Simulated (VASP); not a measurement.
# ScGe (Cmcm) in VASP: notebook, part 2 of 2

VASP 6.6.1. The steps go on from the part before.

### 3 Single point, PBEsol

This run uses another cell than the first one, of 20.64 Å³/atom.

Contents of INCAR:

```
PREC     = Accurate       # precision mode
ENCUT    = 520            # plane-wave cutoff, eV
EDIFF    = 1E-7           # SCF threshold, eV
ISMEAR   = -1             # smearing method
SIGMA    = 0.15           # smearing width, eV
LREAL    = False          # projectors in reciprocal space
LASPH    = True           # aspherical terms in the spheres
NELM     = 80             # most SCF steps
ALGO     = Normal         # electronic algorithm
ISIF     = 2              # what is computed and relaxed
LWAVE    = False          # write WAVECAR
LCHARG   = False          # write CHGCAR
GGA      = PS             # functional
NBANDS   = 33             # bands
```

Contents of KPOINTS:

```
regular mesh
0
Gamma
  6 6 6
```

Contents of POSCAR:

```
ScGe
1.0
    2.0569420361     -5.1820858684      0.0000000000
    2.0569420361      5.1820858684      0.0000000000
    0.0000000000      0.0000000000      3.8730483239
Sc Ge
2 2
Direct
    0.8630090000      0.1369910000      0.7500000000
    0.1369910000      0.8630090000      0.2500000000
    0.5895070000      0.4104930000      0.7500000000
    0.4104930000      0.5895070000      0.2500000000
```

Potentials or basis: VASP PAW PBE potentials, release 64 (Sc_sv, Ge_d).

Command:

```bash
> cat potpaw_PBE.64/Sc_sv/POTCAR potpaw_PBE.64/Ge_d/POTCAR > POTCAR
> mpirun -np 1 vasp_std > vasp.out
```

OUTCAR:

```text
PREC = Accurate
   ENCUT = 520
   EDIFF = 1E-7
   ISMEAR = -1
   LREAL = False
   LASPH = True
   NELM = 80
   ISIF = 2
   GGA = PS

 ion  position               nearest neighbor table
   1  0.863  0.137  0.750-   3 2.83   4 2.87   4 2.87   4 2.87   4 2.87   3 3.12   3 3.12
   2  0.137  0.863  0.250-   4 2.83   3 2.87   3 2.87   3 2.87   3 2.87   4 3.12   4 3.12
   3  0.590  0.410  0.750-   4 2.68   4 2.68   1 2.83   2 2.87   2 2.87   2 2.87   2 2.87   1 3.12
                             1 3.12
   4  0.410  0.590  0.250-   3 2.68   3 2.68   2 2.83   1 2.87   1 2.87   1 2.87   1 2.87   2 3.12
[... 1071 lines left out ...]
  -------------------------------------------------------------------------------------
  Total       -4.2654860     -4.2013398     -4.0368732      0.0000000     -0.0000000      0.0000000
  in kB      -82.7693480    -81.5246278    -78.3332448      0.0000000     -0.0000000      0.0000000
  external PRESSURE =     -80.8757402 kB  Pullay stress =       0.0000000 kB

 VOLUME and BASIS-vectors are now :
 -----------------------------------------------------------------------------
  energy-cutoff  :      520.00
  volume of cell :       82.57
      direct lattice vectors                 reciprocal lattice vectors
     2.056942036 -5.182085868  0.000000000     0.243079285 -0.096486244  0.000000000
     2.056942036  5.182085868  0.000000000     0.243079285  0.096486244  0.000000000
     0.000000000  0.000000000  3.873048324     0.000000000  0.000000000  0.258194558

 POSITION                                       TOTAL-FORCE (eV/Angst)
 -----------------------------------------------------------------------------------
      2.05694     -3.76229      2.90479         0.000000     -0.131020      0.000000
      2.05694      3.76229      0.96826         0.000000      0.131020     -0.000000
      2.05694     -0.92767      2.90479         0.000000      0.037688     -0.000000
      2.05694      0.92767      0.96826         0.000000     -0.037688     -0.000000
 -----------------------------------------------------------------------------------
    total drift:                                0.000000     -0.000000     -0.000000

  FREE ENERGIE OF THE ION-ELECTRON SYSTEM (eV)
  ---------------------------------------------------
  free  energy   TOTEN  =       -26.5524761825 eV

  energy  without entropy=      -26.3799408138  energy(sigma->0) =      -26.46620850
```

Run time: 1.8 min. Hardware: 1 thread of AMD EPYC 9R45 (Zen 5), shared host; peak memory 0.26 GiB.

Results:

```yaml
Free_energy: -26.5525 eV
Pressure: -8.1 GPa
Largest_force: 0.131 eV/Å
Band_gap_on_the_k_mesh: zero (bands 25 and 26 overlap by 1.79 eV)
```

Forces on the atoms (eV/Å):
```
Sc   0.000 -0.131  0.000
Sc   0.000  0.131  0.000
Ge   0.000  0.038  0.000
Ge   0.000 -0.038  0.000
```

Levels at points of the mesh, in eV from the Fermi level:
```tsv
k point	band 22	band 23	band 24	band 25	band 26	band 27	band 28	band 29
(0.00, 0.00, 0.00)	-1.71	-1.16	-0.70	0.21	0.45	1.04	1.70	1.86
(0.50, 0.00, 0.00)	-3.13	-1.88	-1.70	0.07	0.90	1.51	1.53	1.77
(0.50, 0.50, 0.00)	-1.52	-1.32	-0.62	-0.58	1.02	1.34	1.43	1.53
(0.00, 0.00, 0.50)	-3.02	-1.57	-1.57	-1.20	-1.20	2.42	2.42	2.43
(0.50, 0.00, 0.50)	-3.23	-2.44	-2.44	-0.60	-0.60	2.18	2.18	2.60
(0.50, 0.50, 0.50)	-4.42	-1.25	-1.25	-0.09	-0.09	1.49	1.49	2.16
```

Caveat: the cell stands under tension; the PAW data sets were made with another functional, which shifts forces and pressure a little.

### 4 Single point, PBEsol

This run uses another cell than the first one, of 21.41 Å³/atom.

Contents of INCAR:

```
SYSTEM = ScGe
PREC = Accurate
ENCUT = 520
EDIFF = 1E-6
ISMEAR = -1
SIGMA = 0.15
LREAL = .FALSE.
LASPH = .TRUE.
NELM = 100
ALGO = Normal
ISIF = 2
LWAVE = .FALSE.
LCHARG = .TRUE.
GGA = PS
LELF = .TRUE.
LVHAR = .TRUE.
NBANDS = 33
```

Contents of KPOINTS:

```
regular mesh
0
G
  6 6 6
  0 0 0
```

Contents of POSCAR:

```
ScGe
1.0
    2.0820291675     -5.2452882664      0.0000000000
    2.0820291675      5.2452882664      0.0000000000
    0.0000000000      0.0000000000      3.9202852760
Sc Ge
2 2
Direct
    0.8630090000      0.1369910000      0.7500000000
    0.1369910000      0.8630090000      0.2500000000
    0.5895070000      0.4104930000      0.7500000000
    0.4104930000      0.5895070000      0.2500000000
```

Potentials or basis: VASP PAW PBE potentials, release 64 (Sc_sv, Ge_d).

Command:

```bash
> cat potpaw_PBE.64/Sc_sv/POTCAR potpaw_PBE.64/Ge_d/POTCAR > POTCAR
> mpirun -np 1 vasp_std > vasp.out
```

OUTCAR:

```text
SYSTEM = ScGe
   PREC = Accurate
   ENCUT = 520
   EDIFF = 1E-6
   ISMEAR = -1
   LREAL = .FALSE.
   LASPH = .TRUE.
   NELM = 100
   ISIF = 2
   GGA = PS

 ion  position               nearest neighbor table
   1  0.863  0.137  0.750-   3 2.87   4 2.90   4 2.90   4 2.90   4 2.90   3 3.16   3 3.16
   2  0.137  0.863  0.250-   4 2.87   3 2.90   3 2.90   3 2.90   3 2.90   4 3.16   4 3.16
   3  0.590  0.410  0.750-   4 2.71   4 2.71   1 2.87   2 2.90   2 2.90   2 2.90   2 2.90   1 3.16
                             1 3.16
   4  0.410  0.590  0.250-   3 2.71   3 2.71   2 2.87   1 2.90   1 2.90   1 2.90   1 2.90   2 3.16
                             2 3.16

[... 1069 lines left out ...]
  -------------------------------------------------------------------------------------
  Total       -5.5151194     -5.4085364     -5.2759719      0.0000000     -0.0000000      0.0000000
  in kB     -103.1957158   -101.2013958    -98.7209266      0.0000000     -0.0000000      0.0000000
  external PRESSURE =    -101.0393461 kB  Pullay stress =       0.0000000 kB

 VOLUME and BASIS-vectors are now :
 -----------------------------------------------------------------------------
  energy-cutoff  :      520.00
  volume of cell :       85.63
      direct lattice vectors                 reciprocal lattice vectors
     2.082029167 -5.245288266  0.000000000     0.240150334 -0.095323646  0.000000000
     2.082029167  5.245288266  0.000000000     0.240150334  0.095323646  0.000000000
     0.000000000  0.000000000  3.920285276     0.000000000  0.000000000  0.255083477

 POSITION                                       TOTAL-FORCE (eV/Angst)
 -----------------------------------------------------------------------------------
      2.08203     -3.80817      2.94021         0.000000     -0.153998      0.000000
      2.08203      3.80817      0.98007         0.000000      0.153998     -0.000000
      2.08203     -0.93898      2.94021         0.000000      0.037241     -0.000000
      2.08203      0.93898      0.98007         0.000000     -0.037241      0.000000
 -----------------------------------------------------------------------------------
    total drift:                                0.000000     -0.000000     -0.000000

  FREE ENERGIE OF THE ION-ELECTRON SYSTEM (eV)
  ---------------------------------------------------
  free  energy   TOTEN  =       -26.3795336420 eV

  energy  without entropy=      -26.1999628931  energy(sigma->0) =      -26.28974827
```

Run time: 97 s. Hardware: 1 thread of AMD EPYC 9R45 (Zen 5), shared host; peak memory 0.26 GiB.

What came out:

```
Free energy            : -26.3795 eV
Pressure               : -10.1 GPa
Largest force          : 0.154 eV/Å
Band gap on the k mesh : zero (bands 25 and 26 overlap by 1.71 eV)
```

Forces in eV/Å, atoms in the order of the input:
```
Sc   0.000 -0.154  0.000
Sc   0.000  0.154  0.000
Ge   0.000  0.037  0.000
Ge   0.000 -0.037  0.000
```

Caveat: the cell stands under tension; the PAW data sets were made with another functional, which shifts forces and pressure a little.

### 5 The runs side by side

```csv
cell,gap on the mesh (eV),pressure (GPa),largest force (eV/Å)
"a = 5.506, b = 5.506, c = 3.825 Å, angles 90.0, 90.0, 136.7°, 4 atoms",none,-5.5,0.10
"a = 5.575, b = 5.575, c = 3.873 Å, angles 90.0, 90.0, 136.7°, 4 atoms",none,-8.1,0.13
"a = 5.643, b = 5.643, c = 3.920 Å, angles 90.0, 90.0, 136.7°, 4 atoms",none,-10.1,0.15
```

Alike in all rows: task single point; level PBEsol; potentials or basis VASP PAW PBE potentials, release 64 (Sc_sv, Ge_d); no spin polarisation; k mesh 6 × 6 × 6; cutoff (eV) 520; smearing fermi-dirac 0.15 eV.

Caveats: the cell stands under tension; the PAW data sets were made with another functional, which shifts forces and pressure a little.

Total energies depend on the potentials used, so only differences within one code and one set of settings carry meaning.
